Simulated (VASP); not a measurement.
# MgZn2 (Fd-3m) in VASP: settings compared

Aim: see how the results for MgZn2 move with the level of theory and the settings. Levels: PBEsol+D3(BJ), BLYP+D3(BJ), LDA. Tasks: relaxation of cell and atoms.

Everything below comes from runs of VASP 6.6.1. Logs are shortened: lines on timing, memory, paths and dates and some standing lists are left out, and cuts for length are marked.

**1. The cell of the first run**

It takes space group Fd-3m (No. 227, cubic). Conventional cell: a = 7.284 Å, b = 7.284 Å, c = 7.284 Å, α = 90.00°, β = 90.00°, γ = 90.00°. Mg (site symmetry -43m) has 12 Zn at 3.02 Å and 4 Mg at 3.15 Å within 4.0 Å. Within 3.4 Å of Zn (site symmetry -3m) lie 6 Zn at 2.58 Å and 6 Mg at 3.02 Å.

**2. Relaxation of cell and atoms, PBEsol+D3(BJ)**

INCAR reads:

```
SYSTEM = MgZn2
ALGO = Normal
EDIFF = 1E-7
EDIFFG = -0.005
ENCUT = 600
GGA = PS
IBRION = 2
ISIF = 3
ISMEAR = 1
IVDW = 12
LASPH = .True.
LCHARG = .False.
LREAL = .False.
LWAVE = .False.
NELM = 100
NSW = 100
PREC = Accurate
SIGMA = 0.1
```

KPOINTS reads:

```
k-points
0
Gamma
  6 6 6
  0 0 0
```

POSCAR reads:

```
MgZn2
1.0
    5.1506360000      0.0000000000      0.0000000000
    2.5753180000      4.4605816216      0.0000000000
    2.5753180000      1.4868605405      4.2054766836
Mg Zn
2 4
Direct
    0.7500000000      0.7500000000      0.7500000000
    0.5000000000      0.5000000000      0.5000000000
    0.1250000000      0.1250000000      0.1250000000
    0.6250000000      0.1250000000      0.1250000000
    0.1250000000      0.1250000000      0.6250000000
    0.1250000000      0.6250000000      0.1250000000
```

Potentials or basis: VASP PAW PBE potentials, release 64 (Mg, Zn).

Run with:

```sh
$ cat potpaw_PBE.64/Mg/POTCAR potpaw_PBE.64/Zn/POTCAR > POTCAR
$ mpirun -np 1 vasp_std > vasp.out
```

OUTCAR:

```text
SYSTEM = MgZn2
   EDIFF = 1E-7
   EDIFFG = -0.005
   ENCUT = 600
   GGA = PS
   IBRION = 2
   ISIF = 3
   ISMEAR = 1
   IVDW = 12
   LASPH = .True.
   LREAL = .False.
   NELM = 100
   NSW = 100
   PREC = Accurate
 IVDW          = 12

 ion  position               nearest neighbor table
   1  0.750  0.750  0.750-   5 3.02   4 3.02   3 3.02   6 3.02   3 3.02   4 3.02   5 3.02   5 3.02
                             6 3.02   6 3.02   4 3.02   3 3.02   2 3.15   2 3.15   2 3.15   2 3.15
   2  0.500  0.500  0.500-   5 3.02   3 3.02   4 3.02   6 3.02   4 3.02   3 3.02   5 3.02   5 3.02
                             6 3.02   6 3.02   3 3.02   4 3.02   1 3.15   1 3.15   1 3.15   1 3.15
   3  0.125  0.125  0.125-   6 2.58   6 2.58   5 2.58   5 2.58   4 2.58   4 2.58   2 3.02   1 3.02
                             2 3.02   1 3.02   2 3.02   1 3.02
   4  0.625  0.125  0.125-   6 2.58   6 2.58   5 2.58   5 2.58   3 2.58   3 2.58   1 3.02   2 3.02
                             1 3.02   2 3.02   1 3.02   2 3.02
   5  0.125  0.125  0.625-   3 2.58   3 2.58   4 2.58   4 2.58   6 2.58   6 2.58   1 3.02   2 3.02
                             2 3.02   1 3.02   1 3.02   2 3.02
   6  0.125  0.625  0.125-   3 2.58   3 2.58   4 2.58   4 2.58   5 2.58   5 2.58   2 3.02   1 3.02
                             1 3.02   2 3.02   2 3.02   1 3.02

  LATTYP: Found a face centered cubic cell.
 ALAT       =     7.2840992860

  Lattice vectors:

 A1 = (   5.1506360000,   0.0000000000,   0.0000000000)
 A2 = (   2.5753180000,   4.4605816216,   0.0000000000)
 A3 = (   2.5753180000,   1.4868605405,   4.2054766836)

Analysis of symmetry for initial positions (statically):
=====================================================================
 Subroutine PRICEL returns:
 Original cell was already a primitive cell.

 Routine SETGRP: Setting up the symmetry group for a
 face centered cubic supercell.

 Subroutine GETGRP returns: Found 48 space group operations
 (whereof 24 operations were pure point group operations)
 out of a pool of 48 trial point group operations.

The static configuration has the point symmetry T_d .
 The point group associated with its full space group is O_h .

Analysis of symmetry for dynamics (positions and initial velocities):
=====================================================================
 Subroutine PRICEL returns:
 Original cell was already a primitive cell.

 Routine SETGRP: Setting up the symmetry group for a
 face centered cubic supercell.

 Subroutine GETGRP returns: Found 48 space group operations
 (whereof 24 operations were pure point group operations)
 out of a pool of 48 trial point group operations.

The dynamic configuration has the point symmetry T_d .
 The point group associated with its full space group is O_h .

 Subroutine INISYM returns: Found 48 space group operations
 (whereof 24 operations are pure point group operations),
 and found     1 'primitive' translations

----------------------------------------------------------------------------------------

                                     Primitive cell

  volume of cell :      96.6201

  direct lattice vectors                    reciprocal lattice vectors
     5.150636000  0.000000000  0.000000000     0.194150781 -0.112093005 -0.079261724
     2.575318000  4.460581622  0.000000000     0.000000000  0.224186011 -0.079261724
     2.575318000  1.486860540  4.205476684     0.000000000  0.000000000  0.237785173

  length of vectors
     5.150636000  5.150636000  5.150636000     0.237785173  0.237785173  0.237785173

  position of ions in fractional coordinates (direct lattice)
     0.750000000  0.750000000  0.750000000
     0.500000000  0.500000000  0.500000000
     0.125000000  0.125000000  0.125000000
     0.625000000  0.125000000  0.125000000
     0.125000000  0.125000000  0.625000000
     0.125000000  0.625000000  0.125000000

  ion indices of the primitive-cell ions
   primitive index   ion index
                 1           1
                 2           2
                 3           3
                 4           4
                 5           5
                 6           6

----------------------------------------------------------------------------------------

 KPOINTS: k-points

Automatic generation of k-mesh.
 Grid dimensions read from file:
 generate k-points for:    6    6    6

 Generating k-lattice:

  Cartesian coordinates                     Fractional coordinates (reciprocal lattice)
     0.032358463 -0.018682168 -0.013210287     0.166666667  0.000000000  0.000000000
     0.000000000  0.037364335 -0.013210287     0.000000000  0.166666667  0.000000000
     0.000000000  0.000000000  0.039630862     0.000000000  0.000000000  0.166666667

  Length of vectors
     0.039630862  0.039630862  0.039630862

  Shift w.r.t. Gamma in fractional coordinates (k-lattice)
     0.000000000  0.000000000  0.000000000

 Subroutine IBZKPT returns following result:
 ===========================================

 Found     16 irreducible k-points:

 Following reciprocal coordinates:
            Coordinates               Weight
  0.000000  0.000000  0.000000      1.000000
  0.166667  0.000000 -0.000000      8.000000
  0.333333  0.000000  0.000000      8.000000
  0.500000  0.000000 -0.000000      4.000000
  0.166667  0.166667 -0.000000      6.000000
  0.333333  0.166667 -0.000000     24.000000
[... 8 lines left out ...]
 -0.333333  0.333333  0.166667     24.000000
 -0.333333  0.500000  0.166667     12.000000
   k-points           NKPTS =     16   k-points in BZ     NKDIM =     16   number of bands    NBANDS=     31
   number of dos      NEDOS =    301   number of ions     NIONS =      6
   total plane-waves  NPLWV =  74088
   dimension x,y,z NGX =    42 NGY =   42 NGZ =   42
   dimension x,y,z NGXF=    84 NGYF=   84 NGZF=   84
   ions per type =               2   4
   NGX,Y,Z   is equivalent  to a cutoff of  13.56, 13.56, 13.56 a.u.
   NGXF,Y,Z  is equivalent  to a cutoff of  27.11, 27.11, 27.11 a.u.
 SYSTEM =  MgZn2
   PREC   = accura    normal or accurate (medium, high low for compatibility)
   ISTART =      0    job   : 0-new  1-cont  2-samecut
   ICHARG =      2    charge: 1-file 2-atom 10-const
   ISPIN  =      1    spin polarized calculation?
   LNONCOLLINEAR =      F non collinear calculations
   LSORBIT =      F    spin-orbit coupling
   LASPH  =      T    aspherical Exc in radial PAW
   ENCUT  =  600.0 eV  44.10 Ry    6.64 a.u.  10.29 10.29 10.29*2*pi/ulx,y,z
   NELM   =    100;   NELMIN=  2; NELMDL= -5     # of ELM steps
   EDIFF  = 0.1E-06   stopping-criterion for ELM
   LREAL  =      F    real-space projection
   EDIFFG = -.5E-02   stopping-criterion for IOM
   NSW    =    100    number of steps for IOM
   IBRION =      2    ionic relax: 0-MD 1-quasi-New 2-CG
   NFREE  =      1    steps in history (QN), initial steepest desc. (CG)
   ISIF   =      3    stress and relaxation
   ISYM   =      2    0-nonsym 1-usesym 2-fastsym
   POTIM  = 0.5000    time-step for ionic-motion
   TEBEG  =    0.0;   TEEND  =   0.0 temperature during run
   PSTRESS=    0.0 pullay stress
   NELECT =      52.0000    total number of electrons
   NUPDOWN=      -1.0000    fix difference up-down
   EMIN   =  10.00;   EMAX   =-10.00  energy-range for DOS
   EFERMI =   0.00;   METHOD = LEGACY
   ISMEAR =     1;   SIGMA  =   0.10  broadening in eV -4-tet -1-fermi 0-gaus
   EFERMI_NEDOS =   21; number of points for ismear=-14 and -15
   IALGO  =     38    algorithm
   IMIX   =      4    mixing-type and parameters
     AMIX     =   0.40;   BMIX     =  1.00
     AMIX_MAG =   1.60;   BMIX_MAG =  1.00
  volume/ion in A,a.u.               =      16.10       108.67
  Fermi-wavevector in a.u.,A,eV,Ry     =   1.331640  2.516434 24.126727  1.773264
  Thomas-Fermi vector in A             =   2.460635
   LORBIT       =      0    0 simple, 1 ext, 2 COOP (PROOUT), +10 PAW based schemes
   GGA     = PS    functional components
   LHFCALC =     F    Hartree Fock is set to
   AEXX    =    0.0000 exact exchange contribution
   IVDW    =    12    specifies the selected vdW correction
   LEPSILON=     F    determine dielectric tensor
   LRPA    =     F    only Hartree local field effects (RPA)
 conjugate gradient relaxation of ions
 non-spin polarized calculation
 Methfessel and Paxton  Order N= 1 SIGMA  =   0.10
  energy-cutoff  :      600.00
  volume of cell :       96.62
 maximum number of plane-waves:      3250
 NGX is ok and might be reduce to    42
   NGX = 21   NGY = 21   NGZ = 21

--------------------------------------- Ionic step        1  -------------------------------------------

 number of electron      51.9999994 magnetization

 Free energy of the ion-electron system (eV)
  ---------------------------------------------------
  ext. energy  EPLUGINS =         0.00000000
  ---------------------------------------------------
  free energy    TOTEN  =       -10.59497135 eV

  energy without entropy =      -10.59090263  energy(sigma->0) =      -10.59361511

------------------------ aborting loop because EDIFF is reached ----------------------------------------

 Edisp (eV)   -2.09526

 E8    (eV) :    -1.3664

  FORCE on cell =-STRESS in cart. coord.  units (eV):
  Direction    XX          YY          ZZ          XY          YZ          ZX
  --------------------------------------------------------------------------------------
  -------------------------------------------------------------------------------------
  Total      -2.60507    -2.60507    -2.60507     0.00000     0.00000    -0.00000
  in kB     -43.19783   -43.19783   -43.19783     0.00000     0.00000    -0.00000
  external pressure =      -43.20 kB  Pullay stress =        0.00 kB
[... 69 lines left out ...]
  energy  without entropy=      -12.7622160630  energy(sigma->0) =      -12.76549209

--------------------------------------- Ionic step        3  -------------------------------------------

 number of electron      51.9999978 magnetization

 Free energy of the ion-electron system (eV)
  ---------------------------------------------------
  ext. energy  EPLUGINS =         0.00000000
  ---------------------------------------------------
  free energy    TOTEN  =       -10.54389313 eV

  energy without entropy =      -10.53910720  energy(sigma->0) =      -10.54229782

 E-fermi :   3.9511     XC(G=0): -11.0661

 val. band max:        3.9509915513   @ k =   0.1667   0.0000  -0.0000
 cond. band min:       3.9895089517   @ k =   0.5000   0.1667  -0.0000
 fundamental gap:      0.0385174005
 Fermi energy:         3.9510960700

 k-point     1 :       0.0000    0.0000    0.0000
  band No.  band energies     occupation
      1      -6.7181      2.00000
      2      -5.0841      2.00000
      3      -4.8419      2.00000
      4      -4.8419      2.00000
      5      -4.8419      2.00000
      6      -4.5545      2.00000
[... 570 lines left out ...]
  FREE ENERGIE OF THE ION-ELECTRON SYSTEM (eV)
  ---------------------------------------------------
  free  energy   TOTEN  =       -12.7677935500 eV

  energy  without entropy=      -12.7630076184  energy(sigma->0) =      -12.76619824

 reached required accuracy - stopping structural energy minimisation
```

Run time: 1.9 min. Hardware: 1 thread of Oxide Virtual Turin-like, shared host; peak memory 0.27 GiB.

What came out:

* Free energy: -12.7678 eV
* Relaxed volume: 15.19 Å³/atom
* Relaxed cell: a = 5.051 Å, b = 5.051 Å, c = 5.051 Å, α = 60.00°, β = 60.00°, γ = 60.00°
* Space group after relaxing (to 0.05 Å): Fd-3m (No. 227)
* Energy gained by relaxing: 12.9 meV/atom
* Ionic steps: 3
* Pressure after relaxing: 0.0 GPa
* Band gap on the k mesh: zero (band 26 reaches 4.72 eV, above the bottom of band 27 at 2.34 eV)
* Dispersion energy per atom: -0.371 eV

The path:
| step | energy change (eV) | largest force (eV/Å) | pressure (GPa) | volume (Å³) |
| --- | --- | --- | --- | --- |
| 1 | 0.0000 | 0.0000 | -4.32 | 96.62 |
| 2 | -0.0769 | 0.0000 | 0.45 | 90.68 |
| 3 | -0.0776 | 0.0000 | 0.00 | 91.15 |

Final structure:
```cif
data_structure
_symmetry_space_group_name_H-M 'P 1'
_symmetry_Int_Tables_number 1
_cell_length_a 5.0515
_cell_length_b 5.0515
_cell_length_c 5.0515
_cell_angle_alpha 60.000
_cell_angle_beta 60.000
_cell_angle_gamma 60.000
_cell_volume 91.15
loop_
_atom_site_label
_atom_site_type_symbol
_atom_site_fract_x
_atom_site_fract_y
_atom_site_fract_z
_atom_site_occupancy
Mg1 Mg 0.75000 0.75000 0.75000 1
Mg2 Mg 0.50000 0.50000 0.50000 1
Zn1 Zn 0.12500 0.12500 0.12500 1
Zn2 Zn 0.62500 0.12500 0.12500 1
Zn3 Zn 0.12500 0.12500 0.62500 1
Zn4 Zn 0.12500 0.62500 0.12500 1
```

Caveat: the PAW data sets were made with another functional, which shifts forces and pressure a little; pairwise dispersion overbinds metals, which lowers pressure and volume.

**3. Relaxation of cell and atoms, BLYP+D3(BJ)**

INCAR reads:

```
SYSTEM = MgZn2
  PREC = Accurate
  ENCUT = 600
  EDIFF = 1E-7
  ISMEAR = 1
  SIGMA = 0.1
  LREAL = .False.
  LASPH = .True.
  NELM = 60
  ALGO = Normal
  ISIF = 3
  LWAVE = .False.
  LCHARG = .False.
  GGA = B5
  ALDAX = 1.0
  AGGAX = 1.0
  AGGAC = 1.0
  ALDAC = 0.0
  IVDW = 12
  VDW_S6 = 1.0
  VDW_S8 = 2.6996
  VDW_A1 = 0.4298
  VDW_A2 = 4.2359
  IBRION = 2
  NSW = 100
  EDIFFG = -0.005
```

KPOINTS reads:

```
regular mesh
0
Gamma
  6 6 6
  0 0 0
```

POSCAR is that of step 2.

Potentials or basis: VASP PAW PBE potentials, release 64 (Mg, Zn).

Run with:

```sh
$ cat potpaw_PBE.64/Mg/POTCAR potpaw_PBE.64/Zn/POTCAR > POTCAR
$ mpirun -np 1 vasp_std > vasp.out
```

OUTCAR:

```text
SYSTEM = MgZn2
   PREC = Accurate
   ENCUT = 600
   EDIFF = 1E-7
   ISMEAR = 1
   LREAL = .False.
   LASPH = .True.
   NELM = 60
   ISIF = 3
   GGA = B5
   IVDW = 12
   IBRION = 2
   NSW = 100
   EDIFFG = -0.005
 IVDW          = 12

 ion  position               nearest neighbor table
   1  0.750  0.750  0.750-   5 3.02   4 3.02   3 3.02   6 3.02   3 3.02   4 3.02   5 3.02   5 3.02
                             6 3.02   6 3.02   4 3.02   3 3.02   2 3.15   2 3.15   2 3.15   2 3.15
   2  0.500  0.500  0.500-   5 3.02   3 3.02   4 3.02   6 3.02   4 3.02   3 3.02   5 3.02   5 3.02
                             6 3.02   6 3.02   3 3.02   4 3.02   1 3.15   1 3.15   1 3.15   1 3.15
   3  0.125  0.125  0.125-   6 2.58   6 2.58   5 2.58   5 2.58   4 2.58   4 2.58   2 3.02   1 3.02
                             2 3.02   1 3.02   2 3.02   1 3.02
   4  0.625  0.125  0.125-   6 2.58   6 2.58   5 2.58   5 2.58   3 2.58   3 2.58   1 3.02   2 3.02
                             1 3.02   2 3.02   1 3.02   2 3.02
   5  0.125  0.125  0.625-   3 2.58   3 2.58   4 2.58   4 2.58   6 2.58   6 2.58   1 3.02   2 3.02
                             2 3.02   1 3.02   1 3.02   2 3.02
   6  0.125  0.625  0.125-   3 2.58   3 2.58   4 2.58   4 2.58   5 2.58   5 2.58   2 3.02   1 3.02
                             1 3.02   2 3.02   2 3.02   1 3.02
[... 249 lines left out ...]
  band No.  band energies     occupation
      1      -6.0627      2.00000
      2      -4.6066      2.00000
      3      -4.4017      2.00000
      4      -4.4017      2.00000
      5      -4.4017      2.00000
      6      -4.1378      2.00000
[... 533 lines left out ...]
     30       9.5250      0.00000
     31      10.0305      0.00000

------------------------ aborting loop because EDIFF is reached ----------------------------------------

 Edisp (eV)   -5.45240

 E8    (eV) :    -3.9645

  FORCE on cell =-STRESS in cart. coord.  units (eV):
  Direction    XX          YY          ZZ          XY          YZ          ZX
  --------------------------------------------------------------------------------------
  -------------------------------------------------------------------------------------
  Total      -0.02267    -0.02267    -0.02267     0.00000     0.00000    -0.00000
  in kB      -0.39282    -0.39282    -0.39282     0.00000     0.00000    -0.00000
  external pressure =       -0.39 kB  Pullay stress =        0.00 kB

 VOLUME and BASIS-vectors are now :
 -----------------------------------------------------------------------------
  energy-cutoff  :      600.00
  volume of cell :       92.45
      direct lattice vectors                 reciprocal lattice vectors
     5.075352944  0.000000000  0.000000000     0.197030632 -0.113755689 -0.080437419
     2.537676472  4.395384583  0.000000000    -0.000000000  0.227511377 -0.080437419
     2.537676472  1.465128194  4.144008326    -0.000000000 -0.000000000  0.241312256

 POSITION                                       TOTAL-FORCE (eV/Angst)
 -----------------------------------------------------------------------------------
      7.61303      4.39538      3.10801        -0.000000     -0.000000      0.000000
      5.07535      2.93026      2.07200         0.000000      0.000000     -0.000000
      1.26884      0.73256      0.51800        -0.000000     -0.000000      0.000000
      3.80651      0.73256      0.51800        -0.000000     -0.000000      0.000000
      2.53768      1.46513      2.59001        -0.000000     -0.000000      0.000000
      2.53768      2.93026      0.51800        -0.000000     -0.000000      0.000000
 -----------------------------------------------------------------------------------
    total drift:                                0.000000      0.000000      0.000000

  FREE ENERGIE OF THE ION-ELECTRON SYSTEM (eV)
  ---------------------------------------------------
  free  energy   TOTEN  =        -8.7736552954 eV

  energy  without entropy=       -8.7695270234  energy(sigma->0) =       -8.77227920

 reached required accuracy - stopping structural energy minimisation
```

Wall time 2.5 min (1 thread of Oxide Virtual Turin-like, shared host); peak memory 0.26 GiB.

Results:

* Free energy: -8.7737 eV
* Relaxed volume: 15.41 Å³/atom
* Relaxed cell: a = 5.075 Å, b = 5.075 Å, c = 5.075 Å, α = 60.00°, β = 60.00°, γ = 60.00°
* Space group after relaxing (to 0.05 Å): Fd-3m (No. 227)
* Energy gained by relaxing: 6.9 meV/atom
* Ionic steps: 2
* Pressure after relaxing: 0.0 GPa
* Band gap on the k mesh: zero (band 26 reaches 5.31 eV, above the bottom of band 27 at 2.96 eV)
* Dispersion energy per atom: -0.909 eV

The path:
```
step  energy change (eV)  largest force (eV/Å)  pressure (GPa)  volume (Å³)
   1              0.0000                0.0000           -3.01        96.62
   2             -0.0413                0.0000           -0.04        92.45
```

Final structure:
```cif
data_structure
_symmetry_space_group_name_H-M 'P 1'
_symmetry_Int_Tables_number 1
_cell_length_a 5.0754
_cell_length_b 5.0754
_cell_length_c 5.0754
_cell_angle_alpha 60.000
_cell_angle_beta 60.000
_cell_angle_gamma 60.000
_cell_volume 92.45
loop_
_atom_site_label
_atom_site_type_symbol
_atom_site_fract_x
_atom_site_fract_y
_atom_site_fract_z
_atom_site_occupancy
Mg1 Mg 0.75000 0.75000 0.75000 1
Mg2 Mg 0.50000 0.50000 0.50000 1
Zn1 Zn 0.12500 0.12500 0.12500 1
Zn2 Zn 0.62500 0.12500 0.12500 1
Zn3 Zn 0.12500 0.12500 0.62500 1
Zn4 Zn 0.12500 0.62500 0.12500 1
```

Caveat: the PAW data sets were made with another functional, which shifts forces and pressure a little; pairwise dispersion overbinds metals, which lowers pressure and volume.

(Part 1 of 2 ends here.)
